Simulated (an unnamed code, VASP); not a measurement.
# Te2Mo in two plane-wave programs, part 2 of 2

Aim: how closely do two programs agree when they are given the same cell, functional and k mesh? Of the first pair: The structure shown is the start of the unnamed-code relaxation below; VASP solves that cell, so the two are compared at the walk's first step.

VASP 6.6.1 and the unnamed code.

So far: Set-up; the unnamed code: relaxation, PBE; VASP: single point, PBE, start cell, pair 1.

**3. VASP: single point, PBE, start cell, pair 1 (continued)**

Level of this step: PBE, no spin polarisation; plane waves and PAW (Te, Mo_sv) (VASP).

Numbers of over 12 decimals in the logs are rounded to 6 here.

OUTCAR, selected parts (step 3):

```text
ion  position               nearest neighbor table
   1  0.333  0.667  0.370-   3 2.74   3 2.74   3 2.74   2 3.58
   2  0.333  0.667  0.254-   3 2.74   3 2.74   3 2.74   1 3.58
   3  0.000  0.000  0.312-   1 2.74   1 2.74   1 2.74   2 2.74   2 2.74   2 2.74

  LATTYP: Found a hexagonal cell.
 ALAT       =     3.5941660000
 C/A-ratio  =     8.6137532323

 Subroutine GETGRP returns: Found  6 space group operations
 (whereof  6 operations were pure point group operations)

The static configuration has the point symmetry C_3v.

 Found      8 irreducible k-points:

   k-points           NKPTS =      8   k-points in BZ     NKDIM =      8   number of bands    NBANDS=     19

   dimension x,y,z NGX =    24 NGY =   24 NGZ =  210
   dimension x,y,z NGXF=    48 NGYF=   48 NGZF=  420

   ENCUT  =  400.0 eV  29.40 Ry    5.42 a.u.   5.86  5.86 50.49*2*pi/ulx,y,z

   NELECT =      26.0000    total number of electrons

 k-points in reciprocal lattice and weights: Automatic mesh
   0.00000000  0.00000000  0.00000000       0.020
   0.14285714 -0.00000000  0.00000000       0.122
   0.28571429  0.00000000  0.00000000       0.122
   0.42857143 -0.00000000  0.00000000       0.122
   0.14285714  0.14285714  0.00000000       0.122
   0.28571429  0.14285714  0.00000000       0.245
   0.42857143  0.14285714  0.00000000       0.122
   0.28571429  0.28571429  0.00000000       0.122

 dipolmoment           0.000000      0.000000      0.000148 electrons x Angstroem

 average (electrostatic) potential at core
       1 -96.2381       2 -96.2396       3 -83.6068

 E-fermi :  -1.6330

 k-point     1 :       0.0000    0.0000    0.0000
  band No.  band energies     occupation
    ...
      9      -3.8504      2.00000
     10      -3.6807      2.00000
     11      -3.0707      2.00000
     12      -3.0707      2.00000
     13      -2.4656      2.00000
     14       0.8106      0.00000
     15       0.8106      0.00000
     16       1.0961      0.00000
     17       1.0961      0.00000
     18       2.1018      0.00000
    ...

 k-point     2 :       0.1429   -0.0000    0.0000
  band No.  band energies     occupation
    ...
      9      -4.2225      2.00000
     10      -3.6388      2.00000
     11      -3.3962      2.00000
     12      -2.8767      2.00000
     13      -2.5452      2.00000
     14       0.0183      0.00000
     15       0.0733      0.00000
     16       0.5900      0.00000
     17       1.0321      0.00000
     18       2.4868      0.00000
    ...

 k-point     3 :       0.2857    0.0000    0.0000
  band No.  band energies     occupation
    ...
      9      -5.2624      2.00000
     10      -3.9864      2.00000
     11      -3.3159      2.00000
     12      -3.1136      2.00000
     13      -2.9495      2.00000
     14      -0.6480      0.00000
     15      -0.2476      0.00000
     16       0.2134      0.00000
     17       1.3408      0.00000
     18       3.2128      0.00000
    ...

  Total       -0.7823638     -0.7823638      0.1247219      0.0000000      0.0000000     -0.0000000
  in kB       -3.6191108     -3.6191106      0.5769471      0.0000000      0.0000000     -0.0000000
  external PRESSURE =      -2.2204248 kB  Pullay stress =       0.0000000 kB

  energy-cutoff  :      400.00
  volume of cell :      346.35
      direct lattice vectors                 reciprocal lattice vectors
     3.594166000  0.000000000  0.000000000     0.278228663  0.160635397  0.000000000
    -1.797083000  3.112639000  0.000000000     0.000000000  0.321270793  0.000000000
     0.000000000  0.000000000 30.959259000     0.000000000  0.000000000  0.032300515

 POSITION                                       TOTAL-FORCE (eV/Angst)
 -----------------------------------------------------------------------------------
     -0.00000      2.07509     11.44363         0.000000      0.000000      0.075008
     -0.00000      2.07509      7.86400        -0.000000     -0.000000     -0.055871
      0.00000      0.00000      9.65474         0.000000     -0.000000     -0.019137
 -----------------------------------------------------------------------------------
    total drift:                                0.000000      0.000347      0.000061

  FREE ENERGIE OF THE ION-ELECTRON SYSTEM (eV)
  ---------------------------------------------------
  free  energy   TOTEN  =       -18.0133321968 eV

  energy  without entropy=      -18.0133314448  energy(sigma->0) =      -18.01333182

 vacuum level on the upper side and lower side of the slab         2.794         2.792

 total charge
# of ion       s       p       d       tot
------------------------------------------
    1        1.383   1.972   0.057   3.412
    2        1.383   1.972   0.057   3.411
    3        2.250   6.139   3.946  12.335
--------------------------------------------------
tot          5.016  10.082   4.059  19.158

[... 3 further parts left out ...]
```

This run has no spin polarisation, so a moment on Mo, if there is one, isn't seen.

**4. Side by side**

Known differences besides the potentials themselves: the unnamed code cuts the interaction across the vacuum, VASP repeats the sheet with a dipole correction (LDIPOL); the data sets hold 46 valence electrons in the unnamed code (on its default PAW (the set named soft_2) files) and 26 in VASP; the cutoff is 420 eV in the unnamed code and 400 eV in VASP. Total energies have different zeros and are not compared.

Forces (eV/Å; atoms numbered as in POSCAR):

| atom | unnamed code x, y, z | VASP x, y, z |
| --- | --- | --- |
| Te1 | 0.000, 0.000, 0.060 | 0.000, 0.000, 0.075 |
| Te2 | 0.000, 0.000, -0.041 | 0.000, 0.000, -0.056 |
| Mo3 | 0.000, 0.000, -0.019 | 0.000, 0.000, -0.019 |

The forces differ by 7.0 meV/Å r.m.s., which is 22.2 % of the r.m.s. force of 0.032 eV/Å (both taken over all components). Where the cell holds vacuum, a pressure given here is an average over it and none of the material.

**5. The unnamed code: relaxation, PBE**

This run makes the geometry at which the two programs are then compared.

The structure compared here is the end of the unnamed-code relaxation.

This is the run of step 2 again, met here at its other cell.

**6. VASP: single point, PBE, relaxed cell, pair 2**

The same cell, functional, mesh and smearing now go to VASP, with its own data sets.

INCAR

```
SYSTEM = Te2Mo
PREC = Accurate
ENCUT = 400
EDIFF = 1E-06
NELM = 120
ISMEAR = -1
SIGMA = 0.05
LREAL = .FALSE.
ALGO = Normal
GGA = PE
NBANDS = 19
LASPH = .TRUE.
LORBIT = 11
LWAVE = .FALSE.
LCHARG = .FALSE.
ISIF = 2
LDIPOL = .TRUE.
IDIPOL = 3
DIPOL = 0.5 0.5 0.312
LVHAR = .TRUE.
GGA_COMPAT = .FALSE.
EFERMI = MIDGAP
NELMDL = -8
KPAR = 2
```

POSCAR

```
Te2Mo
1.0
    3.5548554621     -0.0000000029      0.0000000000
   -1.7774277286      3.0785951384      0.0000000000
    0.0000000000      0.0000000000     30.9592587848
Te Mo
2 1
Direct
    0.3333333333      0.6666666667      0.3702311764
    0.3333333333      0.6666666667      0.2534363756
    0.0000000000      0.0000000000      0.3118318271
```

KPOINTS

```
Automatic mesh
0
Gamma
7 7 1
0 0 0
```

PAW data sets: Te and Mo_sv (PBE family, release 64).

Command:

```sh
> mpirun -np 2 vasp_std
```

What it wrote:

```text
[... set-up lines as in an earlier step ...]
 entering main loop
       N       E                     dE             d eps       ncg     rms          rms(c)
DAV:   1     0.120023923539E+03    0.12002E+03   -0.11019E+04   432   0.806E+02
DAV:   2    -0.815564450877E+01   -0.12818E+03   -0.12580E+03   414   0.178E+02
DAV:   3    -0.184872912146E+02   -0.10332E+02   -0.10274E+02   440   0.446E+01
DAV:   4    -0.187028529964E+02   -0.21556E+00   -0.21501E+00   447   0.680E+00
[...]
DAV:  23    -0.180222825553E+02   -0.69067E-05   -0.16084E-07   277   0.106E-03    0.233E-04
DAV:  24    -0.180222857510E+02   -0.31958E-05   -0.65978E-08   242   0.696E-04    0.249E-04
DAV:  25    -0.180222864938E+02   -0.74275E-06   -0.62837E-09   194   0.333E-04
   1 F= -.18022286E+02 E0= -.18022286E+02  d E =-.438437E-06
```

Hardware: 2 MPI ranks of Intel Xeon Platinum 8581C at 2.10GHz (Emerald Rapids), shared host.

OUTCAR, selected parts (step 6):

```text
  Total       -0.0938179     -0.0938179     -0.0565363      0.0000000     -0.0000000      0.0000000
  in kB       -0.4436406     -0.4436406     -0.2673456      0.0000000     -0.0000000      0.0000000
  external PRESSURE =      -0.3848756 kB  Pullay stress =       0.0000000 kB

 POSITION                                       TOTAL-FORCE (eV/Angst)
 -----------------------------------------------------------------------------------
      0.00000      2.05240     11.46208        -0.000000      0.000000      0.014463
      0.00000      2.05240      7.84620        -0.000000      0.000000     -0.014463
      0.00000      0.00000      9.65408         0.000000     -0.000000     -0.000000
 -----------------------------------------------------------------------------------
    total drift:                                0.000000     -0.000000     -0.075535

  FREE ENERGIE OF THE ION-ELECTRON SYSTEM (eV)
  ---------------------------------------------------
  free  energy   TOTEN  =       -18.0222864938 eV

  energy  without entropy=      -18.0222860554  energy(sigma->0) =      -18.02228627

[... 1 part as in an earlier step ...]

[... 2 further parts left out ...]
[key lines of the parts left out:]
E-fermi :  -1.4835
```

**7. Comparison**

What differs besides the data sets and the points named for the pairs above, as far as they apply: the data sets hold 46 valence electrons in the unnamed code (on its default PAW (the set named soft_2) files) and 26 in VASP. Total energies have different zeros and are not compared.

The two programs side by side:

```
              quantity  unnamed  VASP  difference
gap on the k mesh (eV)   1.392  1.393      -0.002
```

The largest component of a force difference here is 15 meV/Å. A gap on the mesh is an upper bound, since the band edges may lie between its points. Where the cell holds vacuum, a pressure given here is an average over it and none of the material.

**8. What came out**

- r.m.s. force difference (single point, PBE, start cell, pair 1): 7.0 meV/Å
- difference in gap on the k mesh (single point, PBE, relaxed cell, pair 2): -0.0017 eV
- r.m.s. force difference (single point, PBE, relaxed cell, pair 2): 6.7 meV/Å

What this shows: The r.m.s. force difference is 7.0 meV/Å (single point, PBE, start cell, pair 1), within the 12 meV/Å picked in this series as the mark of a large difference. The data sets hold unlike numbers of valence electrons (46 in the unnamed code and 26 in VASP), so part of the differences may come from the potentials. Such differences can come from data sets, numerical settings and the points named under the comparisons, not from the functional's error against experiment.

[Lines on the potential files, build, host, timing and source positions are cut from VASP's logs without a mark.]

[Logs are printed without paths, hosts, clocks, repeated set-up lines and the standing remarks that a program may print on its own settings, such as how far it seeks lower states.]

[Hosts, paths, dates, database ids (printed as entryN), source tags and the programs' standing remarks are cut or masked in the printed files.]

[VASP runs that did not converge can be left out without a line of their own.]
